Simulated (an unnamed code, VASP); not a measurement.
**Cross-check of Bi (Bismuth) between VASP and the unnamed code**

Wanted: the spread between two codes on one cell, functional and k mesh. The cell is taken from a series of runs on this material, whose earlier steps may have relaxed, scaled, displaced or heated it; both programs get it as it stands.

Main program and level: unnamed code; plane waves, with VASP 6.6.1 beside it; PBEsol.

## 1. The structure

It takes space group R-3m (No. 166, trigonal). The conventional cell has a = 4.435 Å, b = 4.435 Å, c = 11.953 Å, α = 90.00°, β = 90.00°, γ = 120.00°. Nearest to Bi lie 3 Bi at 3.06 Å.

Coordinates:

```xyz
2
Lattice="2.2175 1.2803 3.9844 -2.2175 1.2803 3.9844 0.0000 -2.5606 3.9844" Properties=species:S:1:pos:R:3 pbc="T T T"
Bi    0.0000    0.0000    2.8274
Bi    0.0000    0.0000    9.1259
```

## 2. VASP: zone-centre phonons, PBEsol

Second derivatives magnify differences that forces hide, and they need a tight electronic threshold.

Lines of VASP's logs that name or quote its potential files are left out.

Contents of INCAR:

```
SYSTEM = Bi
PREC = Accurate
ENCUT = 500
EDIFF = 1E-08
NELM = 120
ISMEAR = 1
SIGMA = 0.2
LREAL = .FALSE.
ALGO = Normal
GGA = PS
NBANDS = 21
LORBIT = 11
LWAVE = .FALSE.
LCHARG = .FALSE.
ISIF = 2
IBRION = 8
LASPH = .TRUE.
GGA_COMPAT = .FALSE.
KPAR = 2
```

Contents of POSCAR:

```
Bi
1.0
    2.2175157755      1.2802833299      3.9844456566
   -2.2175157755      1.2802833299      3.9844456566
    0.0000000000     -2.5605666598      3.9844456566
Bi
2
Direct
    0.2365376600      0.2365376600      0.2365376600
    0.7634623400      0.7634623400      0.7634623400
```

Contents of KPOINTS:

```
Automatic mesh
0
Gamma
12 12 12
0 0 0
```

Potentials, in the order of the species: Bi_d (PBE family, release 64).

On the command line:

```bash
> mpirun -np 2 vasp_std
```

Numbers of over 12 decimals in the logs are rounded to 6 here.

Log:

```text
[banner, memory and clock lines left out]
running    2 mpi-ranks, on    1 nodes
 distrk:  each k-point on    1 cores,    2 groups
 distr:  one band on    1 cores,    1 groups

 POSCAR found type information on POSCAR Bi
 POSCAR found :  1 types and       2 ions
|                                                                             |
|               ----> ADVICE to this user running VASP <----                  |
|                                                                             |
|     You enforced a specific xc type in the INCAR file but a different       |
|     [... a line on the potential file left out ...]
|     I HOPE YOU KNOW WHAT YOU ARE DOING!                                     |
|                                                                             |

 LDA part: xc-table for (Slater+PW92), standard interpolation
 POSCAR, INCAR and KPOINTS ok, starting setup
 FFT: planning ... GRIDC
 FFT: planning ... GRID_SOFT
 FFT: planning ... GRID
 WAVECAR not read
 entering main loop
       N       E                     dE             d eps       ncg     rms          rms(c)
DAV:   1     0.299342383099E+03    0.29934E+03   -0.16052E+04  7954   0.170E+03
DAV:   2     0.163680649879E+02   -0.28297E+03   -0.27699E+03  8023   0.440E+02
DAV:   3    -0.774196578819E+01   -0.24110E+02   -0.23782E+02  9422   0.145E+02
DAV:   4    -0.857306968059E+01   -0.83110E+00   -0.83052E+00  9590   0.297E+01
DAV:   5    -0.860961713033E+01   -0.36547E-01   -0.36547E-01 11220   0.556E+00    0.109E+00
DAV:   6    -0.859710819040E+01    0.12509E-01   -0.21035E-02 10317   0.166E+00    0.634E-01
DAV:   7    -0.859198566786E+01    0.51225E-02   -0.14158E-02 10131   0.139E+00    0.119E-01
DAV:   8    -0.859196617446E+01    0.19493E-04   -0.16141E-03  9121   0.489E-01    0.180E-02
DAV:   9    -0.859197516371E+01   -0.89893E-05   -0.68418E-05 11959   0.682E-02    0.945E-03
DAV:  10    -0.859197412064E+01    0.10431E-05   -0.36517E-06 10140   0.158E-02    0.189E-03
DAV:  11    -0.859197425097E+01   -0.13033E-06   -0.26886E-07  9739   0.369E-03    0.804E-04
DAV:  12    -0.859197418013E+01    0.70835E-07   -0.53536E-08  7809   0.167E-03    0.186E-04
DAV:  13    -0.859197419353E+01   -0.13393E-07   -0.65772E-09  5762   0.841E-04    0.874E-05
DAV:  14    -0.859197420374E+01   -0.10208E-07   -0.13603E-09  5199   0.410E-04    0.344E-05
DAV:  15    -0.859197420764E+01   -0.38999E-08   -0.56798E-10  4839   0.323E-04
   1 F= -.85919742E+01 E0= -.85924070E+01  d E =0.129830E-02
 Linear response reoptimize wavefunctions to high precision
DAV:   1    -0.859197420737E+01    0.26785E-09   -0.20155E-10  5064   0.200E-04
DAV:   2    -0.859197420737E+01    0.90949E-12   -0.90199E-11  4739   0.108E-04
 Linear response DOF=           2
 Linear response progress:
  Degree of freedom:   1/  2
       N       E                     dE             d eps       ncg     rms          rms(c)
RMM:   1    -0.328111002602E+00   -0.32811E+00    0.23715E-01 48349   0.845E+00
RMM:   2    -0.336691372950E+00   -0.85804E-02   -0.20383E-02 62358   0.118E+00    0.425E-02
RMM:   3    -0.336911377006E+00   -0.22000E-03   -0.16876E-03 66783   0.331E-01    0.244E-02
RMM:   4    -0.336796733922E+00    0.11464E-03   -0.13711E-04 68878   0.103E-01    0.565E-03
RMM:   5    -0.336804468042E+00   -0.77341E-05   -0.16926E-05 65102   0.329E-02    0.242E-03
RMM:   6    -0.336812418630E+00   -0.79506E-05   -0.36070E-06 67674   0.147E-02    0.957E-04
RMM:   7    -0.336812260831E+00    0.15780E-06    0.75051E-07 67704   0.469E-03    0.348E-04
RMM:   8    -0.336807806484E+00    0.44543E-05   -0.16369E-06 69201   0.167E-03    0.977E-05
RMM:   9    -0.336806148353E+00    0.16581E-05   -0.90925E-09 70021   0.690E-04    0.284E-05
RMM:  10    -0.336805987106E+00    0.16125E-06   -0.47839E-08 72087   0.314E-04    0.129E-05
RMM:  11    -0.336805893437E+00    0.93669E-07    0.60435E-08 72250   0.166E-04    0.913E-06
RMM:  12    -0.336805648511E+00    0.24493E-06    0.79032E-08 69036   0.960E-05    0.174E-06
RMM:  13    -0.336805655987E+00   -0.74759E-08   -0.41294E-09 72753   0.585E-05    0.217E-06
 first order change of Fermi-energy  -0.15814E-04
 force on displaced ion       1 direction 1 :  -2.241  -0.000   0.000
 Linear response progress:
  Degree of freedom:   2/  2
       N       E                     dE             d eps       ncg     rms          rms(c)
RMM:   1    -0.330613312644E+00   -0.33061E+00    0.23492E-01 10527   0.844E+00
RMM:   2    -0.339148030551E+00   -0.85347E-02   -0.19771E-02 13594   0.117E+00    0.418E-02
RMM:   3    -0.339273313390E+00   -0.12528E-03   -0.15869E-03 14589   0.324E-01    0.235E-02
RMM:   4    -0.339101470822E+00    0.17184E-03   -0.13970E-04 14804   0.106E-01    0.594E-03
RMM:   5    -0.339111053858E+00   -0.95830E-05   -0.17518E-05 15007   0.326E-02    0.330E-03
RMM:   6    -0.339121968380E+00   -0.10915E-04   -0.30388E-06 13695   0.148E-02    0.869E-04
RMM:   7    -0.339122204555E+00   -0.23617E-06   -0.42406E-07 14728   0.508E-03    0.579E-04
RMM:   8    -0.339119479081E+00    0.27255E-05   -0.44874E-08 12867   0.187E-03    0.955E-05
RMM:   9    -0.339118875643E+00    0.60344E-06   -0.58217E-09 15389   0.863E-04    0.560E-05
RMM:  10    -0.339118630542E+00    0.24510E-06    0.10892E-08 14952   0.315E-04    0.337E-05
RMM:  11    -0.339118437518E+00    0.19302E-06    0.25040E-09 14355   0.166E-04    0.843E-06
RMM:  12    -0.339118471341E+00   -0.33823E-07   -0.41715E-09 15431   0.923E-05    0.303E-06
RMM:  13    -0.339118478473E+00   -0.71319E-08    0.45751E-09 15575   0.563E-05    0.123E-06
 first order change of Fermi-energy  -0.12794E+00
 force on displaced ion       1 direction 3 :   0.000  -0.000  -3.918
 Linear response finished
```

Parts of OUTCAR (step 2):

```text
ion  position               nearest neighbor table
   1  0.237  0.237  0.237-   2 3.06   2 3.06   2 3.06   2 3.45   2 3.45   2 3.45
   2  0.763  0.763  0.763-   1 3.06   1 3.06   1 3.06   1 3.45   1 3.45   1 3.45

  LATTYP: Found a trigonal (rhomboedric) cell.
 ALAT       =     4.7362758376
 COS(alpha) =     0.5615809094

 Subroutine GETGRP returns: Found 12 space group operations
 (whereof 12 operations were pure point group operations)

The static configuration has the point symmetry D_3d.

 Found    189 irreducible k-points:

   k-points           NKPTS =    189   k-points in BZ     NKDIM =    189   number of bands    NBANDS=     21

   dimension x,y,z NGX =    36 NGY =   36 NGZ =   36
   dimension x,y,z NGXF=    72 NGYF=   72 NGZF=   72

   ENCUT  =  500.0 eV  36.75 Ry    6.06 a.u.   8.64  8.64  8.64*2*pi/ulx,y,z

   NELECT =      30.0000    total number of electrons

 k-points in reciprocal lattice and weights: Automatic mesh
   0.00000000  0.00000000  0.00000000       0.001
   0.08333333 -0.00000000 -0.00000000       0.003
   0.16666667  0.00000000  0.00000000       0.003
   0.25000000  0.00000000 -0.00000000       0.003
   0.33333333  0.00000000  0.00000000       0.003
   0.41666667 -0.00000000  0.00000000       0.003
   0.50000000  0.00000000 -0.00000000       0.002
   0.08333333  0.08333333 -0.00000000       0.003
   0.16666667  0.08333333 -0.00000000       0.007
[...]
-0.41666667  0.50000000  0.41666667       0.003
   0.50000000  0.50000000  0.50000000       0.001

 average (electrostatic) potential at core
       1-103.9634       2-103.9634

  Total        0.5981063      0.5981063     -0.0264747      0.0000000      0.0000000      0.0000000
  in kB       14.1187744     14.1187744     -0.6249562      0.0000000      0.0000000      0.0000000
  external PRESSURE =       9.2041976 kB  Pullay stress =       0.0000000 kB

  energy-cutoff  :      500.00
  volume of cell :       67.87
      direct lattice vectors                 reciprocal lattice vectors
     2.217515775  1.280283330  3.984445657     0.225477539  0.130179518  0.083658647
    -2.217515775  1.280283330  3.984445657    -0.225477539  0.130179518  0.083658647
     0.000000000 -2.560566660  3.984445657     0.000000000 -0.260359036  0.083658647

 POSITION                                       TOTAL-FORCE (eV/Angst)
 -----------------------------------------------------------------------------------
      0.00000      0.00000      2.82741         0.000000      0.000000      0.002416
      0.00000      0.00000      9.12592         0.000000     -0.000000     -0.002416
 -----------------------------------------------------------------------------------
    total drift:                               -0.000000     -0.000000      0.000000

 Eigenvectors and eigenvalues of the dynamical matrix
 ----------------------------------------------------

   1 f  =    3.027283 THz    19.020978 2PiTHz  100.979283 cm-1    12.519830 meV
             X         Y         Z           dx          dy          dz
      0.000000  0.000000  2.827414    -0.000000    0.000000    0.707107
      0.000000  0.000000  9.125923     0.000000    0.000000   -0.707107

   2 f  =    2.289599 THz    14.385977 2PiTHz   76.372812 cm-1     9.469018 meV
             X         Y         Z           dx          dy          dz
      0.000000  0.000000  2.827414     0.707107   -0.000002   -0.000000
      0.000000  0.000000  9.125923    -0.707107    0.000002   -0.000000

   3 f  =    2.289599 THz    14.385977 2PiTHz   76.372812 cm-1     9.469018 meV
             X         Y         Z           dx          dy          dz
      0.000000  0.000000  2.827414    -0.000002   -0.707107   -0.000000
      0.000000  0.000000  9.125923     0.000002    0.707107    0.000000

   4 f  =    0.000000 THz     0.000000 2PiTHz    0.000001 cm-1     0.000000 meV
             X         Y         Z           dx          dy          dz
      0.000000  0.000000  2.827414     0.016239    0.148136    0.691225
      0.000000  0.000000  9.125923     0.016239    0.148136    0.691225

   5 f  =    0.000000 THz     0.000000 2PiTHz    0.000001 cm-1     0.000000 meV
             X         Y         Z           dx          dy          dz
      0.000000  0.000000  2.827414    -0.560855    0.423579   -0.077601
      0.000000  0.000000  9.125923    -0.560855    0.423579   -0.077601

   6 f/i=    0.000000 THz     0.000000 2PiTHz    0.000000 cm-1     0.000000 meV
             X         Y         Z           dx          dy          dz
      0.000000  0.000000  2.827414    -0.430323   -0.546476    0.127225
      0.000000  0.000000  9.125923    -0.430323   -0.546476    0.127225

 ELASTIC MODULI CONTR FROM IONIC RELAXATION (kBar)
 Direction    XX          YY          ZZ          XY          YZ          ZX
 --------------------------------------------------------------------------------
 XX        -191.2823      6.9630   -142.3855      0.0000    184.2735     -0.0000
 YY           6.9630   -191.2823   -142.3855      0.0000   -184.2735     -0.0000
 ZZ        -142.3855   -142.3855   -219.9840      0.0000      0.0000     -0.0000
 XY           0.0000      0.0000      0.0000    -99.1227     -0.0000    182.2993
 YZ         184.2735   -184.2735      0.0000     -0.0000   -342.5729      0.0000
 ZX          -0.0000     -0.0000     -0.0000    182.2993      0.0000   -335.2717
 --------------------------------------------------------------------------------
```

## 3. The unnamed code: zone-centre phonons, PBEsol

The unnamed code runs on its PAW soft_1 files.

The same cell, functional, mesh and smearing now go to the unnamed code, which takes its cutoff from its data sets.

Contents of input.yaml:

```yaml
crystal:
  lattice:
    - [2.2175157755, 1.2802833299, 3.9844456566]
    - [-2.2175157755, 1.2802833299, 3.9844456566]
    - [0.0, -2.5605666598, 3.9844456566]
  atoms:
    - { symbol: Bi, position: [0.23653766, 0.23653766, 0.23653766] }
    - { symbol: Bi, position: [0.76346234, 0.76346234, 0.76346234] }
kpoints:
  mp_grid: { grid: [12, 12, 12] }
hamiltonian:
  xc: pbesol
  pseudopotentials: { kind: paw, paw: { folder: soft_1 }, xc_functional: pbe }
scf:
  occupations: { method: methfessel_paxton, width: 0.2 }
output:
  eigenvalues: true
phonons:
  method: dfpt
```

On the command line:

```bash
> dft run input.yaml --threads 4 --pin off --max-ram 10240MiB --backend cpu --events-out ev --progress --plain --runs-dir out
```

Log:

```text
Engine: dft, aarch64-unknown-linux-gnu
Pseudopotentials: kind: paw
Pseudopotential: Bi, paw, valence charge 15, recommended cutoff 420 eV (normal), soft_1/Bi.paw
Functional definition: PBEsol
  exchange = pbesol_x
  correlation = pbesol_c
Crystal: 2 atoms, lattice volume = 67.872 Å³
Basis set: ecut = 420 eV, 1309 PW (Γ), exchange–correlation on 64×64×64 points (8 copies of the dense FFT grid, shifted against one another)
Bands: 19, of which v1, the nominal top of the filled ones, is band 15 counted from 1 (14 counted from 0)
Symmetry: 12 space group operations
k-points: 476 of 1728 (irreducible under 2 space group operations, time reversal used)
Non-local potential: Bi, projectors of the file, l = 0: 2, l = 1: 2, l = 2: 2, l = 3: 1
PAW form: soft (Blöchl's): semilocal exchange-correlation on the pseudo side does not see the compensation charge
PAW frozen core: Bi, regenerated for the run's functional, and the local potential with it (the file was generated under x = pbe(κ = 0.804, μ = 0.219515), c = pbe(β = 0.066725))
PAW one-centre angular grid: Bi, 590 points (default); XC on 64 Gauss nodes
Initial density: superposition of atomic densities (chi_scale 0.1, normalization cell)
Initial wavefunctions: pseudopotential atomic-orbital guess
Functional: x = pbesol(κ = 0.804, μ = 0.123457), c = pbesol(β = 0.046)
SCF iter   1: F=—  HF=-24488.932705 eV  |F-HF|=—  |Δ(HF+E_count)|=         —  Δρ=1.16e-2  dr2=7.78e-2  ethr=3.10e-3  ⟨swp⟩=5.4  Hψ=43687  notcnv=0
preconditioner: auto → Kerker (q_TF=auto, 2.381 Å⁻¹)  [metal: Δε(μ)=0.077 eV  Ē_g=20.265 eV  σ=0.200 eV  W_gap=0.32  n_scr=14 (ndim 8)  ℏωp=24.7 eV  f_vac=0.000  D(μ)=0.29/eV (n_scr^D=0)]
SCF iter   2: F=—  HF=-24488.923279 eV  |F-HF|=—  |Δ(HF+E_count)|=   9.43e-3  S|Δr|=    0.00e0  Δρ=7.45e-3  dr2=3.44e-2  ethr=2.59e-4  ⟨swp⟩=1.0  Hψ=12852  notcnv=0
SCF iter   3: F=—  HF=-24488.918605 eV  |F-HF|=—  |Δ(HF+E_count)|=   4.67e-3  S|Δr|=    0.00e0  Δρ=9.15e-4  dr2=9.04e-4  ethr=1.15e-4  ⟨swp⟩=2.1  Hψ=16206  notcnv=0
SCF iter   4: F=—  HF=-24488.918536 eV  |F-HF|=—  |Δ(HF+E_count)|=   6.87e-5  S|Δr|=    0.00e0  Δρ=3.80e-4  dr2=1.25e-4  ethr=3.01e-6  ⟨swp⟩=2.0  Hψ=16190  notcnv=0
SCF iter   5: F=—  HF=-24488.918520 eV  |F-HF|=—  |Δ(HF+E_count)|=   1.62e-5  S|Δr|=    0.00e0  Δρ=1.43e-4  dr2=2.41e-5  ethr=4.15e-7  ⟨swp⟩=2.0  Hψ=15418  notcnv=0
SCF iter   6: F=—  HF=-24488.918520 eV  |F-HF|=—  |Δ(HF+E_count)|=   7.39e-8  S|Δr|=    0.00e0  Δρ=2.61e-5  dr2=8.05e-7  ethr=8.04e-8  ⟨swp⟩=3.0  Hψ=16238  notcnv=0
SCF iter   7: F=—  HF=-24488.918520 eV  |F-HF|=—  |Δ(HF+E_count)|=   3.83e-7  S|Δr|=    0.00e0  Δρ=6.63e-6  dr2=6.26e-8  ethr=2.68e-9  ⟨swp⟩=2.0  Hψ=11430  notcnv=0
SCF iter   8: F=—  HF=-24488.918520 eV  |F-HF|=—  |Δ(HF+E_count)|=  3.42e-10  S|Δr|=    0.00e0  Δρ=1.46e-6  dr2=2.81e-9  ethr=2.09e-10  ⟨swp⟩=2.2  Hψ=12343  notcnv=0
SCF iter   9: F=—  HF=-24488.918520 eV  |F-HF|=—  |Δ(HF+E_count)|=  3.60e-10  S|Δr|=    0.00e0  Δρ=3.67e-7  dr2=2.40e-10  ethr=9.37e-12  ⟨swp⟩=2.3  Hψ=12310  notcnv=0
SCF iter  10: F=—  HF=-24488.918520 eV  |F-HF|=—  |Δ(HF+E_count)|=  1.82e-11  S|Δr|=    0.00e0  Δρ=1.23e-7  dr2=2.25e-11  ethr=1.00e-12  ⟨swp⟩=2.1  Hψ=10213  notcnv=0
SCF iter  11: F=-24488.918520 eV  HF=-24488.918520 eV  |F-HF|=2.18e-11  |Δ(HF+E_count)|=  7.28e-12  S|Δr|=    0.00e0  Δρ=4.00e-8  dr2=1.60e-12  ethr=1.00e-12  ⟨swp⟩=5.2  Hψ=35025  notcnv=0
SCF 1 converged in 11 iterations: F = -24488.918520 eV  dr2 = 1.60e-12
  greatest PAW one-centre occupation: 0.988 electrons in one spin orbital (limit 2), on the Bi atom at site 1 (counted from 0), in its partial waves of l = 2
DFPT response loops at Γ: preconditioner auto → Kerker (q_TF=auto, 2.381 Å⁻¹) (partly filled bands, converged f_vac=0.000); β = 1.00, the filter's whole step (`scf.mixing.beta` (0.50) is not read by the response loops under this deck's `scf.mixing.preconditioner`; to damp them name `kerker` or `kerker_dos`, under which they read `scf.mixing.beta`, and type it under 1.00, their step now; both keys bind the ground state too); Broyden in place of MSR1
SCF converged after 11 iterations
Stability not checked: this state was not tested for a lower state beside it, because cold or Methfessel-Paxton smearing, or corrected tetrahedra, fill the levels in a way that the test cannot read (fill_not_monotonic; see scf.lower_state_search)
Free energy (F): -24488.918520 eV
Harris-Foulkes:  -24488.918520 eV  (|F-HF|=2.18e-11)
Internal energy: -24488.919803 eV  (E = F + TS)
E sigma→0 (E₀):  -24488.918841 eV
Entropy (-TS):   0.001283 eV (0.642 meV/atom)
Fermi energy:    10.159797 eV
--- Per-component energies (eV) ---
  E_band       = -205.966139
  E_kinetic    = 509.454809
  E_local      = -2658.952400  (includes V_loc(G=0)·N_el)
  E_nonlocal   = 820.670691
  E_hartree    = 988.376614
  E_xc         = -300.883823
  E_vxc        = -262.000188  (∫ρ·V_xc dr)
  E_paw        = -21019.276842  (= ΣΔE_a)
  E_vpaw       = -591.892686  (= ΣTr[D̂ρ^β])
  E_aug_tail   = 0.000403  (compensation charges beyond the density's cutoff)
  E_ewald      = -2828.488842
  E_core_change = 0.179589  (= ΣΔE_core)
  E_smearing   = 0.001283  (= −TS)
  E_closure    = 0.000000  (closes the sum)
  Σ components = -24488.918520   (vs F -24488.918520, Δ=0.00e0)
--- Band table (eV; the first three rows and the last of 476) ---
  k-point 0: bands = [... 11 lower, 2.7309, 8.2615, 9.0310, 9.0310, 12.8782, 13.1693, 13.1693, 15.4946]
  k-point 1: bands = [... 11 lower, 2.5705, 8.3150, 8.9984, 9.0230, 12.7322, 12.8287, 12.9809, 15.3584]
  k-point 2: bands = [... 11 lower, 2.1265, 8.4348, 8.9540, 9.0075, 11.9757, 12.4540, 12.5163, 15.1094]
  k-point 475: bands = [... 11 lower, -0.1002, 9.4987, 9.7352, 9.7352, 10.8532, 10.8532, 10.9132, 17.1475]
--- Phonons (Γ-DFPT): 2 representative perturbations + reference, on 476 of 1728 k-points (Σ response iterations 6) ---
  k mesh reduced under 2 symmetry operations, with k and −k counted as one. Each operation leaves every solved perturbation unchanged. A smaller set is not used because it would not reduce the number of displacements times k-points to solve
  ASR residual: 6.133e-6 → 0.000e0 eV/Å²; symmetrization residual: 3.190e-5 eV/Å²
  ASR residual per site (eV/Å²): 6.13e-6 6.13e-6
  Γ frequencies (cm⁻¹): 0.00 0.00 0.00 75.68 75.68 100.59
  non-analytic LO–TO correction: not included (Born effective charges unavailable; polar crystals: no LO–TO splitting at Γ)
```

Run time: 42 s. Hardware: 4 threads of Arm Neoverse V1, shared host; peak memory 1.8 GiB.

## 4. Differences

Known differences besides the potentials themselves: the cutoff is 420 eV in the unnamed code and 500 eV in VASP; the unnamed code makes its cores anew for this functional, VASP keeps those of its PBE data sets. Total energies have different zeros and are not compared.

Compared:

```csv
quantity,unnamed code,VASP,difference
optical mode 1 to 2 (cm⁻¹),75.7,76.4,-0.91 %
optical mode 3 (cm⁻¹),100.6,101.0,-0.39 %
```

Modes are paired by rising frequency, not by their patterns, so a pair may set unlike modes beside each other; they are those without the splitting of longitudinal modes.

## 5. Summary of results

* r.m.s. difference of the optical zone-centre modes, each program's sorted by frequency (zone-centre phonons, PBEsol): 0.61 cm⁻¹
* difference in optical mode 1 to 2 (zone-centre phonons, PBEsol): -0.9 %

What this shows: The r.m.s. difference of the optical zone-centre modes, each program's sorted by frequency is 0.61 cm⁻¹ (zone-centre phonons, PBEsol). Among the rows given in per cent, the largest difference of the zone-centre phonons, PBEsol pair is in optical mode 1 to 2, -0.9 %. How closely two codes agree says nothing of how well the functional describes the real material.

[Lines on the potential files, build, host, timing and source positions are cut from VASP's logs without a mark.]

[Logs are printed without paths, hosts, clocks, repeated set-up lines and the standing remarks that a program may print on its own settings, such as how far it seeks lower states.]

[Hosts, paths, dates, database ids (printed as entryN), source tags and the programs' standing remarks are cut or masked in the printed files.]

[VASP runs that did not converge can be left out without a line of their own.]
